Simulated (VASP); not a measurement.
## YSb: energy above the lowest point against volume scale, fitted and tested on a withheld row

System: YSb, 1 Y and 1 Sb in the cell, space group Fm-3m. From the study “YSb with PBEsol: from relaxation to properties”.

Method: PBEsol; plane waves and PAW (Y_sv, Sb) (VASP 6.6.1). Settings shared by all rows: PAW datasets (Y_sv, Sb), PAW release PBE 64, 6×6×6 k-mesh, ENCUT 400 eV, ISMEAR 0, SIGMA 0.05 eV. The k-sampling is coarse for a metal, so the Fermi level, pressures and the shape of the cell carry errors. No search among competing phases was made, and a listed structure need not be the one stable at ambient conditions. All values are for a static lattice at zero temperature.

Results; the value marked ? is withheld:

```tsv
volume scale	energy above the lowest point (meV/atom)
0.94	22.88
0.96	9.73
0.98	?
1	0.00
1.02	2.00
1.04	7.91
1.06	17.50
```

**Question.** What energy above the lowest point should the row at volume scale = 0.98 hold? Fit a suitable law to the other rows.

**Law.** Energy against volume follows the Birch–Murnaghan form, which is a polynomial in the Eulerian strain: third order, a cubic in t = (V/1)^(−2/3) − 1. In symbols, E = c0 + c1 t + c2 t² + c3 t³, with energy above the lowest point in meV/atom.

**Fit.** Least squares on 6 rows gives c0 = -0.054108, c1 = 7.0329, c2 = 12492.1 and c3 = 6197.36.

```tsv
volume scale	t	computed	fit	computed − fit
0.94	0.042113	22.88	22.860	0.020
0.96	0.027588	9.73	9.778	-0.048
1	0	0.00	-0.054	0.054
1.02	-0.013115	2.00	1.988	0.012
1.04	-0.025808	7.91	7.978	-0.068
1.06	-0.038101	17.50	17.470	0.030
```

The slope vanishes at t = -2.82e-4, so the minimum lies at V = 1 × (1 + t)^(−3/2) = 1.

**Prediction.** At volume scale = 0.98, t = 0.01356, so the law predicts 2.354 meV/atom. The computed value is 2.34 meV/atom, 0.014 below the prediction. The row lies between fitted rows, so this is an interpolation. The miss is smaller than the rms residual of the fit, 0.044.

Wall times in the study that this comes from, which may hold more runs than are used here (VASP, SCF, PBEsol, YSb, 2 atoms, k-mesh 6×6×6, cutoff 400 eV): 7 runs, 23 to 27 s each, on 2 MPI ranks of AMD EPYC 7R43 (Zen 3), shared host.

[Lines on the potential files, build, host, timing and source positions are cut from VASP's logs without a mark.]

[Logs are printed without paths, hosts, clocks, repeated set-up lines and the standing remarks that a program may print on its own settings, such as how far it seeks lower states.]

[Hosts, paths, dates, database ids (printed as entryN), source tags and the programs' standing remarks are cut or masked in the printed files.]

[A measured line is paired with the nearest computed mode of its activity, which favours agreement.]

[In band tables of VASP the shares of atoms and orbitals are scaled to a sum of 1 inside the atoms' spheres.]
